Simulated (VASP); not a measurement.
Set up this calculation in VASP 6.6.1, as the native input.

| Property | Result |
| --- | --- |
| Task | single point |
| Functional | PBEsol |
| Potentials or basis | VASP PAW PBE potentials, release 64 (Gd, Bi_d, Br, O) |
| Cutoff | 600 eV |
| k mesh | 3 × 3 × 2, shifted |
| Occupations | gaussian, width 0.02 eV |
| Spin | collinear spin, ferromagnetic start |
| Starting moments | [7.55, 7.55, 0.0, 0.0, 0.0, 0.0, 0.0, 0.0, 0.0, 0.0, 0.0, 0.0, 0.0, 0.0, 0.0, 0.0] μB |
| Hubbard terms | Gd f U = 3.0 eV |
| Dipole correction | no |
| Further INCAR settings | ALGO = Normal; EDIFF = 1e-06; NBANDS = 97 |

The structure of GdBi2BrO4 lies in POSCAR:

```
GdBi2BrO4
1.0
    3.8882099713      3.8882099713      0.0000000000
    3.8882099713     -3.8882099713      0.0000000000
    0.0000000000      0.0000000000     -9.1296632568
Gd Bi Br O
2 4 2 8
Direct
    0.5009498227      0.4997617682      0.0010314764
    0.0009124100     -0.0002506822      0.0011310528
    0.5007942912     -0.0006894456      0.2751320687
    0.0008686862      0.4992527160      0.2751301971
    0.5012698412     -0.0003237599      0.7270933064
    0.0013389469      0.4996834749      0.7270852910
    0.5005430178      0.5000963347      0.5011162035
    0.0005792627     -0.0000393126      0.5011482730
    0.7509439838      0.7499539528      0.1546004719
    0.2502284692      0.2501376181      0.1545532296
    0.2511030019      0.7499765853      0.1546290680
    0.7502223038      0.2499954003      0.1544796639
    0.2508489190      0.2501279807      0.8476465334
    0.7507438173      0.7497046362      0.8476596104
    0.2507054289      0.7502262374      0.8476689469
    0.7509609956      0.2496156243      0.8476078616
```

One way to write it, as run:

INCAR

```
ALGO = Normal
EDIFF = 1E-6
ENCUT = 600
GGA = PS
GGA_COMPAT = False
ISIF = 2
ISMEAR = 0
ISPIN = 2
KPAR = 4
LASPH = True
LCHARG = False
LDAU = True
LDAUJ = 0 0 0 0
LDAUL = 3 -1 -1 -1
LDAUPRINT = 1
LDAUTYPE = 2
LDAUU = 3 0 0 0
LMAXMIX = 6
LORBIT = 11
LREAL = False
LWAVE = False
MAGMOM = 7.55 7.55 0 0 0 0 0 0 0 0 0 0 0 0 0 0
NBANDS = 97
NELM = 200
PREC = Accurate
SIGMA = 0.02
```

KPOINTS

```
Automatic mesh
0
Gamma
  3 3 2
  0 0 0.5
```

Potentials or basis: VASP PAW PBE potentials, release 64 (Gd, Bi_d, Br, O).

Run with:

```bash
$ cat potpaw_PBE.64/Gd/POTCAR potpaw_PBE.64/Bi_d/POTCAR potpaw_PBE.64/Br/POTCAR potpaw_PBE.64/O/POTCAR > POTCAR
$ mpirun -np 4 vasp_std > vasp.out
```

It gave:

The pressure is 0.0 GPa, the largest force is 0.081 eV/Å and the band gap on the k mesh is 1.31 eV. The net moment is 14.00 μB per cell and the site moments are Gd +6.82; Bi +0.00; Br -0.00; O -0.01 μB. The valence electrons inside the program's atomic spheres are Gd 15.13; Bi 12.59; Br 4.84; O 5.00.

Caveat: the PAW data sets were made with another functional, which shifts forces and pressure a little; spin-orbit coupling is left out, which moves the levels of the heavy elements; a shifted mesh leaves out Γ, where band edges can lie.

It took 18 min on 4 MPI ranks on Intel(R) Xeon(R) Platinum 8259CL CPU @ 2.50GHz (Skylake/Cascade Lake), with other jobs on the host, peak memory 0.9 GiB a rank.
